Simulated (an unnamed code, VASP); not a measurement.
# MoSe2 in two plane-wave programs

Wanted: the spread between two codes on one cell, functional and k mesh. The cell comes out of the VASP series on this material, whose earlier steps may have relaxed, scaled or displaced it; both programs get it as it stands.

Method: plane waves, with VASP 6.6.1 beside it; band structure at PBE with D3(BJ) and band structure at HSE06, in the unnamed code.

### 1. Set-up

The structure is hexagonal, space group P6_3/mmc (No. 194). The conventional cell has a = 3.275 Å, b = 3.275 Å, c = 12.697 Å, α = 90.00°, β = 90.00°, γ = 120.00°. Mo has 6 Se at 2.53 Å nearest. Nearest to Se lie 3 Mo at 2.53 Å. Farther neighbours and most contacts between anions are not listed.

### 2. VASP: band structure, PBE with D3(BJ)

The same path points are solved in both programs, so levels can be compared one by one.

Lines of VASP's logs that name or quote its potential files are left out.

Input file INCAR:

```
SYSTEM = MoSe2
PREC = Accurate
ENCUT = 400
EDIFF = 1E-06
NELM = 100
ISMEAR = 0
SIGMA = 0.05
LREAL = .FALSE.
ALGO = Normal
GGA = PE
IVDW = 12
NBANDS = 42
LASPH = .TRUE.
LORBIT = 11
LWAVE = .FALSE.
LCHARG = .FALSE.
KPAR = 4
```

Input file POSCAR:

```
MoSe2
1.0
    3.2752663999      0.0000000000      0.0000000000
   -1.6376332000      2.8364639065      0.0000000000
    0.0000000000      0.0000000000     12.6966344002
Mo Se
2 4
Direct
    0.3333333333      0.6666666667      0.2500000000
    0.6666666667      0.3333333333      0.7500000000
    0.3333333333      0.6666666667      0.6180149227
    0.6666666667      0.3333333333      0.1180149227
    0.3333333333      0.6666666667      0.8819850773
    0.6666666667      0.3333333333      0.3819850773
```

Input file KPOINTS:

```
Automatic mesh
0
Gamma
8 8 2
0 0 0
```

Input file KPOINTS_OPT:

```
Line mode
16
Line-mode
Reciprocal
  0.00000000   0.00000000   0.00000000 GAMMA
  0.50000000   0.00000000   0.00000000 M

  0.50000000   0.00000000   0.00000000 M
  0.33333333   0.33333333   0.00000000 K

  0.33333333   0.33333333   0.00000000 K
  0.00000000   0.00000000   0.00000000 GAMMA

  0.00000000   0.00000000   0.00000000 GAMMA
  0.00000000   0.00000000   0.50000000 A

  0.00000000   0.00000000   0.50000000 A
  0.50000000   0.00000000   0.50000000 L

  0.50000000   0.00000000   0.50000000 L
  0.33333333   0.33333333   0.50000000 H

  0.33333333   0.33333333   0.50000000 H
  0.00000000   0.00000000   0.50000000 A

  0.50000000   0.00000000   0.50000000 L
  0.50000000   0.00000000   0.00000000 M

  0.33333333   0.33333333   0.00000000 K
  0.33333333   0.33333333   0.50000000 H
```

PAW data sets: Mo_sv and Se (PBE family, release 64).

Started as:

```sh
> mpirun -np 4 vasp_std
```

Numbers of over 12 decimals in the logs are rounded to 6 here.

The log of the run:

```text
[banner, memory and clock lines left out]
running    4 mpi-ranks, on    1 nodes
 distrk:  each k-point on    1 cores,    4 groups
 distr:  one band on    1 cores,    1 groups

 POSCAR found type information on POSCAR MoSe
 POSCAR found :  2 types and       6 ions
 LDA part: xc-table for (Slater+PW92), standard interpolation
 POSCAR, INCAR and KPOINTS ok, starting setup
 FFT: planning ... GRIDC
 FFT: planning ... GRID_SOFT
 FFT: planning ... GRID
 WAVECAR not read
 entering main loop
       N       E                     dE             d eps       ncg     rms          rms(c)
DAV:   1     0.361284189398E+03    0.36128E+03   -0.24731E+04  1856   0.946E+02
DAV:   2    -0.256769665375E+02   -0.38696E+03   -0.37041E+03  2014   0.281E+02
DAV:   3    -0.415628140002E+02   -0.15886E+02   -0.15668E+02  2050   0.525E+01
DAV:   4    -0.417199823762E+02   -0.15717E+00   -0.15701E+00  2008   0.542E+00
DAV:   5    -0.417210897801E+02   -0.11074E-02   -0.11071E-02  1986   0.478E-01    0.252E+01
DAV:   6    -0.405219776768E+02    0.11991E+01   -0.61575E+00  1806   0.151E+01    0.741E+00
DAV:   7    -0.401901660391E+02    0.33181E+00   -0.40009E+00  1722   0.108E+01    0.670E+00
DAV:   8    -0.397906848499E+02    0.39948E+00   -0.54092E-01  1764   0.472E+00    0.165E+00
DAV:   9    -0.397947859393E+02   -0.41011E-02   -0.93151E-02  1972   0.127E+00    0.105E+00
DAV:  10    -0.397909883688E+02    0.37976E-02   -0.11584E-02  1816   0.616E-01    0.198E-01
DAV:  11    -0.397911571176E+02   -0.16875E-03   -0.74327E-04  2064   0.118E-01    0.716E-02
DAV:  12    -0.397911827932E+02   -0.25676E-04   -0.49279E-05  1840   0.282E-02    0.206E-02
DAV:  13    -0.397912024857E+02   -0.19693E-04   -0.32493E-05  1818   0.263E-02    0.219E-02
DAV:  14    -0.397912015301E+02    0.95562E-06   -0.48203E-06  1766   0.119E-02
   1 F= -.42677605E+02 E0= -.42677605E+02  d E =-.708129E-30
 Start KPOINTS_OPT (optional k-point list driver)
k-point batch [1-20\144]
       N       E                     dE             ncg
DAV:   1    -0.207134620053E+04   -0.21293E+05     1880
DAV:   2    -0.983060295380E+04   -0.77593E+04     2036
DAV:   3    -0.101491051575E+05   -0.31850E+03     2002
DAV:   4    -0.101523847086E+05   -0.32796E+01     1976
DAV:   5    -0.101524081826E+05   -0.23474E-01     1934
DAV:   6    -0.101524085002E+05   -0.31758E-03     2010
DAV:   7    -0.101524085060E+05   -0.58179E-05     1792
DAV:   8    -0.101524085062E+05   -0.16722E-06     1452
[...]
k-point batch [141-144\144]
       N       E                     dE             ncg
DAV:   1     0.286884388953E+05   -0.80125E+04      392
DAV:   2     0.271976995385E+05   -0.14907E+04      392
DAV:   3     0.271371442302E+05   -0.60555E+02      400
DAV:   4     0.271365772034E+05   -0.56703E+00      368
DAV:   5     0.271365734668E+05   -0.37366E-02      384
DAV:   6     0.271365734195E+05   -0.47323E-04      368
DAV:   7     0.271365734187E+05   -0.83965E-06      328
```

Hardware: 4 MPI ranks of Intel Xeon Platinum 8488C (Sapphire Rapids), shared host.

OUTCAR, selected parts (step 2):

```text
ion  position               nearest neighbor table
   1  0.333  0.667  0.250-   4 2.53   6 2.53   4 2.53   6 2.53   4 2.53   6 2.53
   2  0.667  0.333  0.750-   3 2.53   5 2.53   3 2.53   5 2.53   3 2.53   5 2.53
   3  0.333  0.667  0.618-   2 2.53   2 2.53   2 2.53
   4  0.667  0.333  0.118-   1 2.53   1 2.53   1 2.53
   5  0.333  0.667  0.882-   2 2.53   2 2.53   2 2.53
   6  0.667  0.333  0.382-   1 2.53   1 2.53   1 2.53

  LATTYP: Found a hexagonal cell.
 ALAT       =     3.2752663999
 C/A-ratio  =     3.8765196018

 Subroutine GETGRP returns: Found 24 space group operations
 (whereof 12 operations were pure point group operations)

The static configuration has the point symmetry D_3d.
 The point group associated with its full space group is D_6h.

 Found     20 irreducible k-points:

   k-points           NKPTS =     20   k-points in BZ     NKDIM =     20   number of bands    NBANDS=     42

   dimension x,y,z NGX =    24 NGY =   24 NGZ =   84
   dimension x,y,z NGXF=    48 NGYF=   48 NGZF=  168

   ENCUT  =  400.0 eV  29.40 Ry    5.42 a.u.   5.34  5.34 20.70*2*pi/ulx,y,z

   NELECT =      52.0000    total number of electrons

 k-points in reciprocal lattice and weights: Automatic mesh
   0.00000000  0.00000000  0.00000000       0.008
   0.12500000 -0.00000000  0.00000000       0.047
   0.25000000 -0.00000000  0.00000000       0.047
   0.37500000  0.00000000  0.00000000       0.047
   0.50000000 -0.00000000  0.00000000       0.023
   0.12500000  0.12500000  0.00000000       0.047
   0.25000000  0.12500000  0.00000000       0.094
   0.37500000  0.12500000  0.00000000       0.094
   0.25000000  0.25000000  0.00000000       0.047
[...]
0.25000000  0.25000000  0.50000000       0.047
   0.37500000  0.25000000  0.50000000       0.047

 average (electrostatic) potential at core
       1 -75.1680       2 -75.1680       3 -51.7603       4 -51.7603       5 -51.7603
       6 -51.7603

 E-fermi :   7.2052

 k-point     1 :       0.0000    0.0000    0.0000
  band No.  band energies     occupation
    ...
     22       5.2983      2.00000
     23       5.2983      2.00000
     24       5.5700      2.00000
     25       6.1187      2.00000
     26       6.7813      2.00000
     27       9.2387      0.00000
     28       9.2387      0.00000
     29       9.3306      0.00000
     30       9.3306      0.00000
     31       9.3761      0.00000
    ...

 k-point     2 :       0.1250   -0.0000    0.0000
  band No.  band energies     occupation
    ...
     22       4.9693      2.00000
     23       5.2283      2.00000
     24       5.6181      2.00000
     25       6.1884      2.00000
     26       6.3778      2.00000
     27       8.7160      0.00000
     28       8.8326      0.00000
     29       9.0079      0.00000
     30       9.0355      0.00000
     31       9.0357      0.00000
    ...

 k-point     3 :       0.2500   -0.0000    0.0000
  band No.  band energies     occupation
    ...
     22       4.9666      2.00000
     23       5.0734      2.00000
     24       5.4225      2.00000
     25       5.4536      2.00000
     26       5.5694      2.00000
     27       7.9055      0.00000
     28       8.4899      0.00000
     29       8.7360      0.00000
     30       8.8082      0.00000
     31       8.8114      0.00000
    ...

 Edisp (eV)   -2.88640

  Total       0.02575     0.02575     0.01001    -0.00000    -0.00000    -0.00000
  in kB       0.34974     0.34974     0.13591    -0.00000    -0.00000    -0.00000
  external pressure =        0.28 kB  Pullay stress =        0.00 kB

  energy-cutoff  :      400.00
  volume of cell :      117.95
      direct lattice vectors                 reciprocal lattice vectors
     3.275266400  0.000000000  0.000000000     0.305318676  0.176275820  0.000000000
    -1.637633200  2.836463907  0.000000000     0.000000000  0.352551639  0.000000000
     0.000000000  0.000000000 12.696634400     0.000000000  0.000000000  0.078761030

 POSITION                                       TOTAL-FORCE (eV/Angst)
 -----------------------------------------------------------------------------------
     -0.00000      1.89098      3.17416        -0.000000      0.000000      0.000000
      1.63763      0.94549      9.52248         0.000000     -0.000000      0.000000
     -0.00000      1.89098      7.84671        -0.000000     -0.000000     -0.009156
      1.63763      0.94549      1.49839         0.000000      0.000000     -0.009156
     -0.00000      1.89098     11.19824        -0.000000      0.000000      0.009156
      1.63763      0.94549      4.84992         0.000000      0.000000      0.009156
 -----------------------------------------------------------------------------------
    total drift:                               -0.000000      0.000000     -0.000000

  FREE ENERGIE OF THE ION-ELECTRON SYSTEM (eV)
  ---------------------------------------------------
  free  energy   TOTEN  =       -42.6776046925 eV

  energy  without entropy=      -42.6776046925  energy(sigma->0) =      -42.67760469

 total charge
# of ion       s       p       d       tot
------------------------------------------
    1        2.275   6.188   3.957  12.420
    2        2.275   6.188   3.957  12.420
    3        1.481   2.330   0.066   3.877
    4        1.481   2.330   0.066   3.877
    5        1.481   2.330   0.066   3.877
    6        1.481   2.330   0.066   3.877
--------------------------------------------------
tot         10.473  21.697   8.178  40.349

[... 3 further parts left out ...]
```

This run has no spin polarisation, although Mo can carry a moment. Spin-orbit coupling is off here; it would split degenerate levels.

### 3. The unnamed code: band structure, PBE with D3(BJ)

The unnamed code runs on its default PAW (the set named soft_2) files.

The same cell, functional, mesh and smearing now go to the unnamed code, which takes its cutoff from its data sets.

Input file input.yaml:

```yaml
crystal:
  lattice:
    - [3.2752663999, 0.0, 0.0]
    - [-1.6376332, 2.8364639065, 0.0]
    - [0.0, 0.0, 12.6966344002]
  atoms:
    - { symbol: Mo, position: [0.3333333333, 0.6666666667, 0.25] }
    - { symbol: Mo, position: [0.6666666667, 0.3333333333, 0.75] }
    - { symbol: Se, position: [0.3333333333, 0.6666666667, 0.6180149227] }
    - { symbol: Se, position: [0.6666666667, 0.3333333333, 0.1180149227] }
    - { symbol: Se, position: [0.3333333333, 0.6666666667, 0.8819850773] }
    - { symbol: Se, position: [0.6666666667, 0.3333333333, 0.3819850773] }
hamiltonian:
  xc: pbe
  pseudopotentials: { kind: paw }
  dispersion: d3bj
kpoints:
  mp_grid: { grid: [8, 8, 2] }
  band_path:
    path:
      - [0.0, 0.0, 0.0]
      - [0.13333, 0.0, 0.0]
      - [0.3, 0.0, 0.0]
      - [0.46667, 0.0, 0.0]
      - [0.46667, 0.06667, 0.0]
      - [0.41111, 0.17778, 0.0]
      - [0.35556, 0.28889, 0.0]
      - [0.28889, 0.28889, 0.0]
      - [0.17778, 0.17778, 0.0]
      - [0.06667, 0.06667, 0.0]
      - [0.0, 0.0, 0.03333]
      - [0.0, 0.0, 0.2]
      - [0.0, 0.0, 0.36667]
      - [0.0, 0.0, 0.5]
      - [0.16667, 0.0, 0.5]
      - [0.3, 0.0, 0.5]
      - [0.46667, 0.0, 0.5]
      - [0.46667, 0.06667, 0.5]
      - [0.41111, 0.17778, 0.5]
      - [0.35556, 0.28889, 0.5]
      - [0.28889, 0.28889, 0.5]
      - [0.17778, 0.17778, 0.5]
      - [0.06667, 0.06667, 0.5]
      - [0.5, 0.0, 0.46667]
      - [0.5, 0.0, 0.3]
      - [0.5, 0.0, 0.13333]
      - [0.33333, 0.33333, 0.0]
      - [0.33333, 0.33333, 0.16667]
      - [0.33333, 0.33333, 0.33333]
      - [0.33333, 0.33333, 0.5]
    npoints: 1
scf:
  occupations: { method: gaussian, width: 0.05 }
  n_extra_bands: 9
output:
  forces: true
  stress: true
  eigenvalues: true
  write_density: true
  write_potential: true
  elf: true
  volumetric_format: npy
```

Started as:

```sh
> dft run input.yaml --threads 4 --pin off --max-ram 9216MiB --backend cpu --events-out ev --progress --plain --runs-dir out
```

The log of the run:

```text
scf.n_extra_bands = 9 over 46 filled bands (N_el = 92.0): the run solves 55 bands
Engine: dft, aarch64-unknown-linux-gnu
Pseudopotentials: kind: paw
Pseudopotential: Mo, paw, valence charge 14, recommended cutoff 420 eV (normal), Mo.paw
Pseudopotential: Se, paw, valence charge 16, recommended cutoff 420 eV (normal), Se.paw
Functional definition: PBE
  parameter kappa = 0.804
  parameter beta = 0.066725
  exchange = pbe_x(kappa = kappa, mu = beta*pi^2/3)
  correlation = pbe_c(beta = beta)
Crystal: 6 atoms, lattice volume = 117.954 Å³
Basis set: ecut = 420 eV, 2347 PW (Γ), exchange–correlation on 48×48×180 points (8 copies of the dense FFT grid, shifted against one another)
Bands: 55, of which v1, the nominal top of the filled ones, is band 46 counted from 1 (45 counted from 0)
Symmetry: 24 space group operations
Space group: P63/mmc (ITA 194), of the structure as read, at distance tolerance 4.9e-5 Å
k-points: 20 of 128
Non-local potential: Mo, projectors of the file, l = 0: 3, l = 1: 2, l = 2: 2, l = 3: 1
Non-local potential: Se, projectors of the file, l = 0: 2, l = 1: 2, l = 2: 3, l = 3: 1
PAW form: soft (Blöchl's): semilocal exchange-correlation on the pseudo side does not see the compensation charge
PAW one-centre angular grid: Mo, 590 points (default); XC on 64 Gauss nodes
PAW one-centre angular grid: Se, 590 points (default); XC on 64 Gauss nodes
Initial density: superposition of atomic densities (neutral atoms: chi_scale 0, normalization atom), corrected by the library's trained network
Initial wavefunctions: pseudopotential atomic-orbital guess
Functional: x = pbe(κ = 0.804, μ = 0.219515), c = pbe(β = 0.066725)
SCF iter   1: F=—  HF=-31795.160728 eV  |F-HF|=—  |Δ(HF+E_count)|=         —  Δρ=5.16e-3  dr2=1.85e-2  ethr=1.77e-3  ⟨swp⟩=6.2  Hψ=3818  notcnv=0
preconditioner: auto → Resta (q_TF=auto, 2.618 Å⁻¹)  ε∞=7.1  [insulator: Δε(μ)=0.833 eV  Ē_g=8.272 eV  σ=0.050 eV  W_gap=1.00  n_scr=40 (ndim 8)  ℏωp=20.5 eV  f_vac=0.028  D(μ)=0.00/eV (n_scr^D=0)  ε∞_Penn≈7.1]
SCF iter   2: F=—  HF=-31795.168910 eV  |F-HF|=—  |Δ(HF+E_count)|=   8.18e-3  Δρ=2.92e-3  dr2=3.59e-3  ethr=2.01e-5  ⟨swp⟩=2.0  Hψ=1665  notcnv=0  defer=1
SCF iter   3: F=—  HF=-31795.171487 eV  |F-HF|=—  |Δ(HF+E_count)|=   2.58e-3  Δρ=1.60e-3  dr2=1.08e-3  ethr=3.90e-6  ⟨swp⟩=2.5  Hψ=1481  notcnv=0  defer=1
SCF iter   4: F=—  HF=-31795.172761 eV  |F-HF|=—  |Δ(HF+E_count)|=   1.27e-3  Δρ=1.07e-4  dr2=8.20e-6  ethr=1.17e-6  ⟨swp⟩=2.0  Hψ=1428  notcnv=0  defer=1
SCF iter   5: F=—  HF=-31795.172777 eV  |F-HF|=—  |Δ(HF+E_count)|=   1.63e-5  Δρ=5.21e-5  dr2=2.33e-6  ethr=8.91e-9  ⟨swp⟩=2.0  Hψ=1962  notcnv=0  defer=1
SCF iter   6: F=—  HF=-31795.172779 eV  |F-HF|=—  |Δ(HF+E_count)|=   1.93e-6  Δρ=1.56e-5  dr2=3.37e-7  ethr=2.54e-9  ⟨swp⟩=2.2  Hψ=1840  notcnv=0  defer=1
SCF iter   7: F=-31795.172780 eV  HF=-31795.172780 eV  |F-HF|=1.04e-8  |Δ(HF+E_count)|=   1.72e-7  Δρ=4.09e-6  dr2=3.73e-8  ethr=1.09e-10  ⟨swp⟩=12.4  Hψ=6890  notcnv=0
SCF 1 converged in 7 iterations: F = -31795.172780 eV  dr2 = 3.73e-8
  greatest PAW one-centre occupation: 1.000 electrons in one spin orbital (limit 2), on the Se atom at site 4 (counted from 0), in its partial waves of l = 2
NSCF: frozen V_eff on 30 k-points
SCF converged after 7 iterations
Free energy (F): -31795.172780 eV
Harris-Foulkes:  -31795.172780 eV  (|F-HF|=1.04e-8)
Internal energy: -31795.172780 eV  (E = F + TS)
E sigma→0 (E₀):  -31795.172780 eV
Fermi energy:    13.334411 eV
--- Per-component energies (eV) ---
  E_band       = -1586.363301
  E_kinetic    = 1360.898519
  E_local      = -11393.849669  (includes V_loc(G=0)·N_el)
  E_nonlocal   = -2095.719295
  E_hartree    = 5405.019738
  E_xc         = -786.689124
  E_vxc        = -854.728416  (∫ρ·V_xc dr)
  E_paw        = -14048.313400  (= ΣΔE_a)
  E_vpaw       = 587.006556  (= ΣTr[D̂ρ^β])
  E_aug_tail   = -0.002297  (compensation charges beyond the density's cutoff)
  E_ewald      = -10233.630123
  E_disp       = -2.887130  (pairwise vdW)
  E_smearing   = -0.000000  (= −TS)
  E_closure    = 0.000000  (closes the sum)
  Σ components = -31795.172780   (vs F -31795.172780, Δ=0.00e0)
--- Forces (eV/Å), atoms counted from 1 ---
  atom   1  Mo    -0.00000000     0.00000000     0.00000000
  atom   2  Mo     0.00000000    -0.00000000     0.00000000
  atom   3  Se     0.00000000     0.00000000     0.02954720
  atom   4  Se    -0.00000000    -0.00000000     0.02954720
  atom   5  Se     0.00000000     0.00000000    -0.02954720
  atom   6  Se    -0.00000000    -0.00000000    -0.02954720
  max |Σ_I F_I| component: 1.04e-17 eV/Å
--- Stress (GPa, compression-positive) ---
        0.079141       0.000000       0.000000
        0.000000       0.079141       0.000000
        0.000000       0.000000      -0.037791
  P = ⅓ Tr σ = 0.0402 GPa (0.402 kbar)
--- Band table (eV; the first three rows and the last of 20) ---
  k-point 0: bands = [... 42 lower, 11.4491, 11.7184, 12.2611, 12.9248, 15.3844, 15.3844, 15.4768, 15.4768, ... 5 higher]
  k-point 1: bands = [... 42 lower, 11.4168, 11.4168, 12.7654, 12.7654, 15.4010, 15.4010, 15.4010, 15.4010, ... 5 higher]
  k-point 2: bands = [... 42 lower, 11.3767, 11.7665, 12.3288, 12.5221, 14.8606, 14.9791, 15.1559, 15.1791, ... 5 higher]
  k-point 19: bands = [... 42 lower, 10.3821, 10.3821, 12.3870, 12.3870, 14.2320, 14.2320, 15.0547, 15.0547, ... 5 higher]
```

It took 3.6 s on 4 threads of Arm Neoverse V1, shared host; peak memory 0.51 GiB; 13 s of CPU time.

### 4. Comparison

Known differences besides the PAW data sets themselves: the data sets hold 92 valence electrons in the unnamed code (default PAW (the set named soft_2) files) and 52 in VASP; the cutoff is 420 eV in the unnamed code and 400 eV in VASP. Total energies have different zeros and are not compared.

Compared:

| quantity | unnamed code | VASP | difference |
| --- | --- | --- | --- |
| pressure (GPa) | 0.04 | 0.03 | +0.01 |
| gap over the path points (eV) | 0.725 | 0.720 | +0.004 |

Levels at points of the path, from each program's valence-band top (eV; 4 filled, then empty):

| k (reciprocal lattice) | unnamed code | VASP |
| --- | --- | --- |
| 0.000 0.000 0.000 | -1.48 -1.21 -0.66 0.00 2.46 2.46 2.55 | -1.48 -1.21 -0.66 0.00 2.46 2.46 2.55 |
| 0.133 0.000 0.000 | -1.57 -1.16 -0.62 -0.46 1.85 2.02 2.22 | -1.57 -1.16 -0.62 -0.46 1.85 2.02 2.22 |
| 0.300 0.000 0.000 | -1.59 -1.56 -1.44 -1.32 1.14 1.57 1.85 | -1.60 -1.56 -1.45 -1.33 1.14 1.57 1.85 |
| 0.467 0.000 0.000 | -1.31 -1.21 -1.13 -0.88 1.55 1.62 1.75 | -1.31 -1.21 -1.13 -0.89 1.54 1.61 1.74 |
| 0.467 0.067 0.000 | -1.77 -1.50 -0.96 -0.72 1.57 1.63 1.80 | -1.78 -1.50 -0.96 -0.73 1.57 1.63 1.79 |
| 0.411 0.178 0.000 | -2.59 -2.07 -0.79 -0.53 1.40 1.55 2.03 | -2.59 -2.07 -0.80 -0.54 1.40 1.55 2.02 |
| 0.356 0.289 0.000 | -2.49 -2.27 -0.58 -0.33 1.19 1.24 1.52 | -2.49 -2.27 -0.59 -0.34 1.18 1.23 1.52 |
| 0.289 0.289 0.000 | -2.52 -2.12 -0.70 -0.46 1.21 1.43 1.59 | -2.52 -2.12 -0.70 -0.47 1.20 1.42 1.58 |
| 0.178 0.178 0.000 | -1.50 -1.50 -1.16 -1.08 0.72 1.68 1.69 | -1.50 -1.50 -1.16 -1.09 0.72 1.68 1.68 |
| 0.067 0.067 0.000 | -1.46 -1.16 -0.54 -0.34 2.01 2.06 2.20 | -1.47 -1.17 -0.54 -0.34 2.01 2.05 2.20 |

At this near-relaxed geometry the largest component of a force difference is 39 meV/Å. Among the levels compared (up to four filled and three empty ones at each point), filled levels agree within 8 meV and empty ones within 6 meV. The unnamed code's pressure holds a Pulay correction of 0.02 GPa; VASP's holds none.

### 5. Further runs

The difference is large enough to ask for its cause, so further runs change the set-up of one program at a time, as the table lists.

| run | r.m.s. force difference (meV/Å) |
| --- | --- |
| as above | 18 |
| unnamed code's all-electron LAPW method | 18 |
| unnamed code's larger PAW set (cutoff 640 eV) | 18 |
| norm-conserving potentials (cutoff 1170 eV) | 15 |

Wall times of the further runs, in the table's order: the unnamed code 36 s, the unnamed code 7 s and the unnamed code 14 s, on 4 threads of Arm Neoverse V1, shared host.

(Continued in part 2 of 2.)

[Lines on the potential files, build, host, timing and source positions are cut from VASP's logs without a mark.]

[Logs are printed without paths, hosts, clocks, repeated set-up lines and the standing remarks that a program may print on its own settings, such as how far it seeks lower states.]

[Hosts, paths, dates, database ids (printed as entryN), source tags and the programs' standing remarks are cut or masked in the printed files.]
